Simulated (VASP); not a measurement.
## HfRu: single point with r2SCAN

HfRu:

```
CELL_PARAMETERS angstrom
3.22500 0.00000 0.00000
0.00000 3.22500 0.00000
0.00000 0.00000 3.22500
ATOMIC_POSITIONS crystal
Hf 0.00000 0.00000 0.00000
Ru 0.46512 0.50000 0.50000
```

This cell differs from its parent crystal: all Ru atoms moved +0.113 Å, as atom 2 towards its neighbour atom 2 (Ru) at 3.225 Å.

```yaml
Program: VASP 6.6.1
Task: single point
Functional: r2SCAN
Potentials_or_basis: VASP PAW PBE potentials, release 64 (Hf_pv, Ru_pv)
Cutoff: 520 eV
k_mesh: 14 × 14 × 14
Occupations: gaussian, width 0.15 eV
Spin: no spin polarisation
Dipole_correction: no
Further_INCAR_settings: ALGO = Normal; EDIFF = 1e-06; NBANDS = 19
```

```
Pressure               : 0.9 GPa
Largest force          : 0.770 eV/Å
Band gap on the k mesh : zero (bands 12 and 13 overlap by 1.58 eV)
```

Forces on the atoms (eV/Å):
```
Hf  -0.770  0.000  0.000
Ru   0.770  0.000  0.000
```

Stress tensor (GPa, compression positive):
```
0.69 0.00 0.00
0.00 1.04 0.00
0.00 0.00 1.04
```

Levels at points of the mesh, in eV from the Fermi level:
```csv
k point,band 10,band 11,band 12,band 13,band 14,band 15
"(0.00, 0.00, 0.00)",-1.90,-1.83,-1.83,2.15,2.33,5.82
"(0.50, 0.00, 0.00)",-2.07,-2.07,-1.21,-0.80,1.19,1.56
"(0.00, 0.50, 0.00)",-2.29,-2.11,-1.22,-0.65,1.21,1.65
"(0.50, 0.50, 0.00)",-3.45,0.07,0.66,0.99,1.26,3.07
"(0.00, 0.50, 0.50)",-3.40,0.07,0.78,1.05,1.05,2.90
"(0.50, 0.50, 0.50)",-1.96,-1.95,-1.95,0.15,0.16,6.58
```

It took 3.2 min on 1 thread of Intel(R) Xeon(R) 6975P-C (Granite Rapids), on a shared host, peak memory 0.29 GiB.

Caveat: the cell differs from its parent crystal (all Ru atoms moved +0.113 Å, as atom 2 towards its neighbour atom 2 (Ru) at 3.225 Å); the PAW data sets were made with another functional, which shifts forces and pressure a little; spin-orbit coupling is left out, which moves the levels of the heavy elements.
